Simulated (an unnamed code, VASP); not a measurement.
# Cross-check of TaS2 between VASP and the unnamed code, part 2 of 2

Aim: how closely do two programs agree when they are given the same cell, functional and k mesh? The structure shown comes from an earlier run, which isn't shown and may have moved the atoms alone.

VASP 6.6.1 and the unnamed code.

So far: The starting structure; the unnamed code: elastic constants, LDA.

## 3. VASP: elastic constants, LDA

Level of this step: LDA; plane waves and PAW (Ta_pv, S) (VASP).

The same cell, functional (in two slightly different forms), mesh and smearing now go to VASP, with its own data sets.

Lines of VASP's logs that name or quote its potential files are left out.

File INCAR:

```
SYSTEM = TaS2
PREC = Accurate
ENCUT = 500
EDIFF = 1E-08
NELM = 120
ISMEAR = 1
SIGMA = 0.25
LREAL = .FALSE.
ALGO = Normal
GGA = CA
NBANDS = 29
LASPH = .TRUE.
LORBIT = 11
LWAVE = .FALSE.
LCHARG = .FALSE.
ISIF = 3
IBRION = 6
NFREE = 2
POTIM = 0.015
NSW = 1
GGA_COMPAT = .FALSE.
KPAR = 2
```

File POSCAR:

```
TaS2
1.0
    3.2717943196      0.0000000000      0.0000000000
   -1.6358971598      2.8334569967      0.0000000000
    0.0000000000      0.0000000000     11.5174913659
Ta S
2 4
Direct
    0.0000000000      0.0000000000      0.2500000000
    0.0000000000      0.0000000000      0.7500000000
    0.3333333333      0.6666666667      0.1154175588
    0.6666666667      0.3333333333      0.6154175588
    0.3333333333      0.6666666667      0.3845824412
    0.6666666667      0.3333333333      0.8845824412
```

File KPOINTS:

```
Automatic mesh
0
Gamma
9 9 2
0 0 0
```

The projector-augmented-wave data sets are Ta_pv and S (LDA family, release 64).

Started as:

```
> mpirun -np 2 vasp_std
```

Numbers of over 12 decimals in the logs are rounded to 6 here.

Output:

```text
[banner, memory and clock lines left out]
running    2 mpi-ranks, on    1 nodes
 distrk:  each k-point on    1 cores,    2 groups
 distr:  one band on    1 cores,    1 groups

 POSCAR found type information on POSCAR TaS
 POSCAR found :  2 types and       6 ions
 LDA part: xc-table for (Slater(with rela. corr.)+CA(PZ))
 , standard interpolation
 POSCAR, INCAR and KPOINTS ok, starting setup
 FFT: planning ... GRIDC
 FFT: planning ... GRID_SOFT
 FFT: planning ... GRID
 WAVECAR not read
 entering main loop
       N       E                     dE             d eps       ncg     rms          rms(c)
DAV:   1     0.342515244227E+03    0.34252E+03   -0.23469E+04  1408   0.146E+03
DAV:   2    -0.337839114594E+02   -0.37630E+03   -0.36665E+03  1707   0.355E+02
DAV:   3    -0.535399159854E+02   -0.19756E+02   -0.19404E+02  1754   0.762E+01
DAV:   4    -0.539680791752E+02   -0.42816E+00   -0.42623E+00  1787   0.116E+01
DAV:   5    -0.539775715163E+02   -0.94923E-02   -0.94842E-02  1729   0.170E+00    0.294E+01
DAV:   6    -0.514809772310E+02    0.24966E+01   -0.10486E+01  1659   0.169E+01    0.155E+01
DAV:   7    -0.512752917517E+02    0.20569E+00   -0.26973E+00  1646   0.733E+00    0.472E+00
DAV:   8    -0.511692345728E+02    0.10606E+00   -0.55028E-01  1804   0.408E+00    0.139E+00
DAV:   9    -0.511673183943E+02    0.19162E-02   -0.37517E-02  1705   0.991E-01    0.637E-01
DAV:  10    -0.511650196425E+02    0.22988E-02   -0.20853E-02  1725   0.787E-01    0.263E-01
DAV:  11    -0.511648085978E+02    0.21104E-03   -0.36013E-03  1682   0.312E-01    0.107E-01
DAV:  12    -0.511647504639E+02    0.58134E-04   -0.18256E-04  1699   0.867E-02    0.461E-02
DAV:  13    -0.511647394707E+02    0.10993E-04   -0.76479E-05  1690   0.438E-02    0.198E-02
DAV:  14    -0.511647397158E+02   -0.24510E-06   -0.35591E-06  1851   0.101E-02    0.928E-03
DAV:  15    -0.511647397431E+02   -0.27308E-07   -0.13065E-07  1811   0.177E-03    0.331E-03
DAV:  16    -0.511647397210E+02    0.22115E-07   -0.73813E-08  1571   0.134E-03    0.715E-04
DAV:  17    -0.511647397193E+02    0.16612E-08   -0.13246E-08  1139   0.520E-04
   1 F= -.51164740E+02 E0= -.51164741E+02  d E =0.271994E-05
[... from here on, the cycles between the ionic steps are left out ...]
   2 F= -.51148979E+02 E0= -.51148768E+02  d E =-.633484E-03
   3 F= -.51141329E+02 E0= -.51141672E+02  d E =0.103064E-02
  15 F= -.51162963E+02 E0= -.51162928E+02  d E =-.105332E-03
  16 F= -.51162112E+02 E0= -.51162066E+02  d E =-.139617E-03
  17 F= -.51162112E+02 E0= -.51162066E+02  d E =-.139608E-03
  18 F= -.51163925E+02 E0= -.51163914E+02  d E =-.316162E-04
  19 F= -.51163925E+02 E0= -.51163914E+02  d E =-.315919E-04
  20 F= -.51162401E+02 E0= -.51162361E+02  d E =-.117118E-03
 Finite differences progress:
  Degree of freedom:  10/ 10
  Displacement:        1/  2
  Total:              19/ 20
 bond charge predicted
       N       E                     dE             d eps       ncg     rms          rms(c)
DAV:   1    -0.511606222712E+02    0.17782E-02   -0.10051E+00  1407   0.381E+00    0.656E-01
DAV:   2    -0.511658257182E+02   -0.52034E-02   -0.75809E-02  1648   0.108E+00    0.355E-01
DAV:   3    -0.511646794473E+02    0.11463E-02   -0.52722E-02  1846   0.590E-01    0.277E-01
DAV:   4    -0.511636525117E+02    0.10269E-02   -0.58017E-03  1784   0.258E-01    0.138E-01
DAV:   5    -0.511636227343E+02    0.29777E-04   -0.54670E-04  1644   0.101E-01    0.469E-02
DAV:   6    -0.511636209690E+02    0.17652E-05   -0.50800E-05  1620   0.361E-02    0.277E-02
DAV:   7    -0.511636188857E+02    0.20834E-05   -0.68737E-06  1718   0.117E-02    0.159E-02
DAV:   8    -0.511636179840E+02    0.90165E-06   -0.44603E-06  1705   0.856E-03    0.613E-03
DAV:   9    -0.511636180106E+02   -0.26584E-07   -0.66125E-07  1638   0.359E-03    0.358E-03
DAV:  10    -0.511636180093E+02    0.12778E-08   -0.61071E-08  1694   0.108E-03
  21 F= -.51163618E+02 E0= -.51163628E+02  d E =0.299523E-04
 Finite differences progress:
  Degree of freedom:  10/ 10
  Displacement:        2/  2
  Total:              20/ 20
```

From OUTCAR (step 3):

```text
ion  position               nearest neighbor table
   1  0.000  0.000  0.250-   3 2.44   5 2.44   3 2.44   5 2.44   3 2.44   5 2.44
   2  0.000  0.000  0.750-   4 2.44   6 2.44   4 2.44   6 2.44   4 2.44   6 2.44
   3  0.333  0.667  0.115-   1 2.44   1 2.44   1 2.44
   4  0.667  0.333  0.615-   2 2.44   2 2.44   2 2.44
   5  0.333  0.667  0.385-   1 2.44   1 2.44   1 2.44
   6  0.667  0.333  0.885-   2 2.44   2 2.44   2 2.44

  LATTYP: Found a hexagonal cell.
 ALAT       =     3.2717943196
 C/A-ratio  =     3.5202369834

 Subroutine GETGRP returns: Found 24 space group operations
 (whereof 12 operations were pure point group operations)

The static configuration has the point symmetry D_3d.
 The point group associated with its full space group is D_6h.

 Found     24 irreducible k-points:

   k-points           NKPTS =     24   k-points in BZ     NKDIM =     24   number of bands    NBANDS=     29

   dimension x,y,z NGX =    24 NGY =   24 NGZ =   84
   dimension x,y,z NGXF=    48 NGYF=   48 NGZF=  168

   ENCUT  =  500.0 eV  36.75 Ry    6.06 a.u.   5.97  5.97 21.00*2*pi/ulx,y,z

   NELECT =      46.0000    total number of electrons

 k-points in reciprocal lattice and weights: Automatic mesh
   0.00000000  0.00000000  0.00000000       0.006
   0.11111111 -0.00000000  0.00000000       0.037
   0.22222222  0.00000000  0.00000000       0.037
   0.33333333  0.00000000  0.00000000       0.037
   0.44444444  0.00000000  0.00000000       0.037
   0.11111111  0.11111111  0.00000000       0.037
   0.22222222  0.11111111  0.00000000       0.074
   0.33333333  0.11111111  0.00000000       0.074
   0.44444444  0.11111111  0.00000000       0.037
[...]
0.33333333  0.22222222  0.50000000       0.074
   0.33333333  0.33333333  0.50000000       0.012

 average (electrostatic) potential at core
       1 -37.5567       2 -37.5404       3 -86.1279       4 -86.1420       5 -86.1552
       6 -86.1458

 E-fermi :   5.4742

 k-point     1 :       0.0000    0.0000    0.0000
  band No.  band energies     occupation
    ...
     17       3.0298      2.00000
     18       4.1349      2.00000
     19       4.1349      2.00000
     20       4.2070      2.00000
     21       4.2070      2.00000
     22       5.6671      0.03511
     23       5.9257     -0.02840
     24       7.2939     -0.00000
     25       8.6055     -0.00000
     26       8.6055     -0.00000
    ...

 k-point     2 :       0.1111   -0.0000    0.0000
  band No.  band energies     occupation
    ...
     18       3.6631      2.00000
     19       3.8065      2.00000
     20       3.9557      2.00000
     21       4.1033      2.00000
     22       5.5307      0.62788
     23       5.8615     -0.05082
     24       6.6944     -0.00000
     25       8.4878     -0.00000
     26       8.5810     -0.00000
     27       8.7332     -0.00000
    ...

 k-point     3 :       0.2222    0.0000    0.0000
  band No.  band energies     occupation
    ...
     19       3.4729      2.00000
     20       3.5913      2.00000
     21       3.6636      2.00000
     22       5.1990      2.06536
     23       5.3310      1.81476
     24       5.7933     -0.07015
     25       8.0881     -0.00000
     26       8.4139     -0.00000
     27       8.8779     -0.00000
     28       8.9324     -0.00000
    ...

 Eigenvectors and eigenvalues of the dynamical matrix
 ----------------------------------------------------

   1 f  =   12.015752 THz    75.497196 2PiTHz  400.802342 cm-1    49.693135 meV
             X         Y         Z           dx          dy          dz
      0.000000  0.000000  2.879373    -0.000000   -0.000000   -0.000000
      0.000000  0.000000  8.638119    -0.000000   -0.000000    0.000000
     -0.000000  1.888971  1.329321     0.000000    0.000000   -0.500000
      1.635897  0.944486  7.088066     0.000000    0.000000   -0.500000
     -0.000000  1.888971  4.429425     0.000000    0.000000    0.500000
      1.635897  0.944486 10.188171     0.000000    0.000000    0.500000

   2 f  =   11.671598 THz    73.334812 2PiTHz  389.322596 cm-1    48.269828 meV
             X         Y         Z           dx          dy          dz
      0.000000  0.000000  2.879373    -0.000000   -0.000000   -0.340879
      0.000000  0.000000  8.638119    -0.000000    0.000000    0.340879
     -0.000000  1.888971  1.329321     0.000000    0.000000    0.438065
      1.635897  0.944486  7.088066     0.000000   -0.000000   -0.438065
     -0.000000  1.888971  4.429425     0.000000    0.000000    0.438065
      1.635897  0.944486 10.188171     0.000000   -0.000000   -0.438065

   3 f  =   11.662925 THz    73.280321 2PiTHz  389.033314 cm-1    48.233962 meV
             X         Y         Z           dx          dy          dz
      0.000000  0.000000  2.879373    -0.000000    0.000000   -0.000000
      0.000000  0.000000  8.638119    -0.000000    0.000000    0.000000
     -0.000000  1.888971  1.329321     0.000000   -0.000000    0.500000
      1.635897  0.944486  7.088066     0.000000   -0.000000   -0.500000
     -0.000000  1.888971  4.429425     0.000000    0.000000   -0.500000
      1.635897  0.944486 10.188171     0.000000    0.000000    0.500000

   4 f  =   10.619276 THz    66.722876 2PiTHz  354.220903 cm-1    43.917775 meV
             X         Y         Z           dx          dy          dz
      0.000000  0.000000  2.879373     0.000000   -0.000000   -0.361817
      0.000000  0.000000  8.638119     0.000000    0.000000   -0.361817
     -0.000000  1.888971  1.329321    -0.000000   -0.000000    0.429586
      1.635897  0.944486  7.088066    -0.000000   -0.000000    0.429586
     -0.000000  1.888971  4.429425    -0.000000    0.000000    0.429586
      1.635897  0.944486 10.188171    -0.000000   -0.000000    0.429586

   5 f  =    9.117698 THz    57.288189 2PiTHz  304.133685 cm-1    37.707754 meV
             X         Y         Z           dx          dy          dz
      0.000000  0.000000  2.879373     0.361701    0.000004    0.000000
      0.000000  0.000000  8.638119     0.361701    0.000004    0.000000
     -0.000000  1.888971  1.329321    -0.429635   -0.000005   -0.000000
      1.635897  0.944486  7.088066    -0.429635   -0.000005   -0.000000
     -0.000000  1.888971  4.429425    -0.429635   -0.000005   -0.000000
      1.635897  0.944486 10.188171    -0.429635   -0.000005   -0.000000

   6 f  =    9.117698 THz    57.288189 2PiTHz  304.133685 cm-1    37.707754 meV
             X         Y         Z           dx          dy          dz
      0.000000  0.000000  2.879373    -0.000004    0.361701   -0.000000
      0.000000  0.000000  8.638119    -0.000004    0.361701   -0.000000
     -0.000000  1.888971  1.329321     0.000005   -0.429635   -0.000000
      1.635897  0.944486  7.088066     0.000005   -0.429635   -0.000000
     -0.000000  1.888971  4.429425     0.000005   -0.429635   -0.000000
      1.635897  0.944486 10.188171     0.000005   -0.429635    0.000000

   7 f  =    8.932514 THz    56.124643 2PiTHz  297.956605 cm-1    36.941894 meV
             X         Y         Z           dx          dy          dz
      0.000000  0.000000  2.879373    -0.355495    0.000002    0.000000
      0.000000  0.000000  8.638119     0.355495   -0.000002    0.000000
     -0.000000  1.888971  1.329321     0.432217   -0.000003   -0.000000
      1.635897  0.944486  7.088066    -0.432217    0.000003   -0.000000
     -0.000000  1.888971  4.429425     0.432217   -0.000003    0.000000
      1.635897  0.944486 10.188171    -0.432217    0.000003   -0.000000

   8 f  =    8.932514 THz    56.124643 2PiTHz  297.956605 cm-1    36.941894 meV
             X         Y         Z           dx          dy          dz
      0.000000  0.000000  2.879373    -0.000002   -0.355495    0.000000
      0.000000  0.000000  8.638119     0.000002    0.355495    0.000000
     -0.000000  1.888971  1.329321     0.000003    0.432217   -0.000000
      1.635897  0.944486  7.088066    -0.000003   -0.432217   -0.000000
     -0.000000  1.888971  4.429425     0.000003    0.432217   -0.000000
      1.635897  0.944486 10.188171    -0.000003   -0.432217    0.000000

   9 f  =    7.119107 THz    44.730666 2PiTHz  237.467834 cm-1    29.442246 meV
             X         Y         Z           dx          dy          dz
      0.000000  0.000000  2.879373    -0.000000    0.000000    0.000000
      0.000000  0.000000  8.638119    -0.000000    0.000000    0.000000
     -0.000000  1.888971  1.329321     0.500000    0.000010    0.000000
      1.635897  0.944486  7.088066    -0.500000   -0.000010    0.000000
     -0.000000  1.888971  4.429425    -0.500000   -0.000010    0.000000
      1.635897  0.944486 10.188171     0.500000    0.000010    0.000000

  10 f  =    7.119107 THz    44.730666 2PiTHz  237.467834 cm-1    29.442246 meV
             X         Y         Z           dx          dy          dz
      0.000000  0.000000  2.879373    -0.000000    0.000000    0.000000
      0.000000  0.000000  8.638119    -0.000000    0.000000    0.000000
     -0.000000  1.888971  1.329321     0.000010   -0.500000   -0.000000
      1.635897  0.944486  7.088066    -0.000010    0.500000   -0.000000
     -0.000000  1.888971  4.429425    -0.000010    0.500000    0.000000
      1.635897  0.944486 10.188171     0.000010   -0.500000    0.000000

  11 f  =    7.005438 THz    44.016468 2PiTHz  233.676273 cm-1    28.972152 meV
             X         Y         Z           dx          dy          dz
      0.000000  0.000000  2.879373    -0.000000    0.000000   -0.000000
      0.000000  0.000000  8.638119     0.000000   -0.000000   -0.000000
     -0.000000  1.888971  1.329321     0.500000    0.000001   -0.000000
      1.635897  0.944486  7.088066     0.500000    0.000001   -0.000000
     -0.000000  1.888971  4.429425    -0.500000   -0.000001   -0.000000
      1.635897  0.944486 10.188171    -0.500000   -0.000001   -0.000000

  12 f  =    7.005438 THz    44.016468 2PiTHz  233.676273 cm-1    28.972152 meV
             X         Y         Z           dx          dy          dz
      0.000000  0.000000  2.879373    -0.000000    0.000000    0.000000
      0.000000  0.000000  8.638119     0.000000   -0.000000   -0.000000
     -0.000000  1.888971  1.329321     0.000001   -0.500000    0.000000
      1.635897  0.944486  7.088066     0.000001   -0.500000    0.000000
     -0.000000  1.888971  4.429425    -0.000001    0.500000    0.000000
      1.635897  0.944486 10.188171    -0.000001    0.500000   -0.000000

  13 f  =    1.572021 THz     9.877296 2PiTHz   52.436960 cm-1     6.501352 meV
             X         Y         Z           dx          dy          dz
      0.000000  0.000000  2.879373     0.000000   -0.000000   -0.619517
      0.000000  0.000000  8.638119    -0.000000   -0.000000    0.619517
     -0.000000  1.888971  1.329321     0.000000   -0.000000   -0.241038
      1.635897  0.944486  7.088066    -0.000000   -0.000000    0.241038
     -0.000000  1.888971  4.429425     0.000000   -0.000000   -0.241038
      1.635897  0.944486 10.188171    -0.000000   -0.000000    0.241038
    [... 43 further lines ...]
     -0.000000  1.888971  4.429425    -0.000000    0.000000    0.255843
      1.635897  0.944486 10.188171    -0.000000    0.000000    0.255843

 ELASTIC MODULI CONTR FROM IONIC RELAXATION (kBar)
 Direction    XX          YY          ZZ          XY          YZ          ZX
 --------------------------------------------------------------------------------
 XX        -410.9763   -248.3120   -844.0341     -0.0000      0.0000      0.0000
 YY        -248.3120   -410.9763   -844.0341      0.0000     -0.0000     -0.0000
 ZZ        -844.0341   -844.0341  -2161.0986      0.0000      0.0000     -0.0000
 XY          -0.0000      0.0000      0.0000    -81.3322     -0.0000      0.0000
 YZ           0.0000     -0.0000      0.0000     -0.0000   -723.9803     -0.0000
 ZX           0.0000     -0.0000     -0.0000      0.0000     -0.0000   -723.9802
 --------------------------------------------------------------------------------

 TOTAL ELASTIC MODULI (kBar)
 Direction    XX          YY          ZZ          XY          YZ          ZX
 --------------------------------------------------------------------------------
 XX        2199.2873    715.5211    129.9755     -0.0000      0.0000      0.0000
 YY         715.5211   2199.2873    129.9755      0.0000     -0.0000     -0.0000
 ZZ         129.9755    129.9755    539.8011      0.0000      0.0000     -0.0000
 XY          -0.0000      0.0000      0.0000    741.8831     -0.0000      0.0000
 YZ           0.0000     -0.0000      0.0000     -0.0000    223.9141     -0.0000
 ZX           0.0000     -0.0000     -0.0000      0.0000     -0.0000    223.9143
 --------------------------------------------------------------------------------

 total charge
# of ion       s       p       d       tot
------------------------------------------
    1        0.304   6.225   2.401   8.930
    2        0.304   6.225   2.401   8.930
    3        1.352   2.375   0.000   3.728
    4        1.352   2.375   0.000   3.728
    5        1.352   2.375   0.000   3.728
    6        1.352   2.375   0.000   3.728
--------------------------------------------------
tot          6.015  21.953   4.802  32.770

[... 3 further parts left out ...]
```

CONTCAR:

```
TaS2
   1.00000000000000
     3.2717943196000001    0.0000000000000000    0.0000000000000000
    -1.6358971598000001    2.8334569966999998    0.0000000000000000
     0.0000000000000000    0.0000000000000000   11.5174913658999998
  Ta              S
     2     4
Direct
     0.0000000000000000    0.0000000000000000    0.2500000000000000
     0.0000000000000000    0.0000000000000000    0.7500000000000000
     0.3333333332999970    0.6666666667000030    0.1141151918588411
     0.6666666667000030    0.3333333332999970    0.6154175587999973
     0.3333333332999970    0.6666666667000030    0.3845824412000027
     0.6666666667000030    0.3333333332999970    0.8845824412000027
```

Levels, forces or a CONTCAR printed for this step are those of its last displaced cell, not of the structure at rest.

## 4. Comparison

Known differences besides the potentials themselves: the two LDA forms differ slightly; the data sets hold 50 valence electrons in the unnamed code (on its default PAW (the set named soft_2) files) and 46 in VASP; the cutoff is 420 eV in the unnamed code and 500 eV in VASP; VASP's log shows a relativistic correction to its local exchange, the unnamed code's none; VASP takes each elastic constant from one size of strain, the unnamed code from those that its log lists. Total energies have different zeros and are not compared.

The two programs side by side:

| quantity | unnamed code | VASP | difference |
| --- | --- | --- | --- |
| C11 (GPa) | 219.3 | 219.9 | -0.28 % |
| C22 (GPa) | 219.3 | 219.9 | -0.28 % |
| C33 (GPa) | 52.6 | 54.0 | -2.62 % |
| C12 (GPa) | 70.8 | 71.5 | -1.04 % |
| C13 (GPa) | 12.6 | 13.0 | -3.45 % |
| C23 (GPa) | 12.6 | 13.0 | -3.45 % |
| C44 (GPa) | 22.1 | 22.4 | -1.49 % |
| C55 (GPa) | 22.1 | 22.4 | -1.49 % |
| C66 (GPa) | 74.3 | 74.2 | +0.09 % |

## 5. What came out

```yaml
difference_in_c13_elastic_constants_lda: -3.5 %
```

**Reading.** The difference in C13 is -3.5 % (elastic constants, LDA), within the 5 % picked in this series as the mark of a large difference. The data sets hold unlike numbers of valence electrons (50 in the unnamed code and 46 in VASP), so part of the differences may come from the potentials. Such differences can come from data sets, numerical settings and the points named under the comparisons, not from the functional's error against experiment.

[Lines on the potential files, build, host, timing and source positions are cut from VASP's logs without a mark.]

[Logs are printed without paths, hosts, clocks, repeated set-up lines and the standing remarks that a program may print on its own settings, such as how far it seeks lower states.]

[Hosts, paths, dates, database ids (printed as entryN), source tags and the programs' standing remarks are cut or masked in the printed files.]

[VASP runs that did not converge can be left out without a line of their own.]
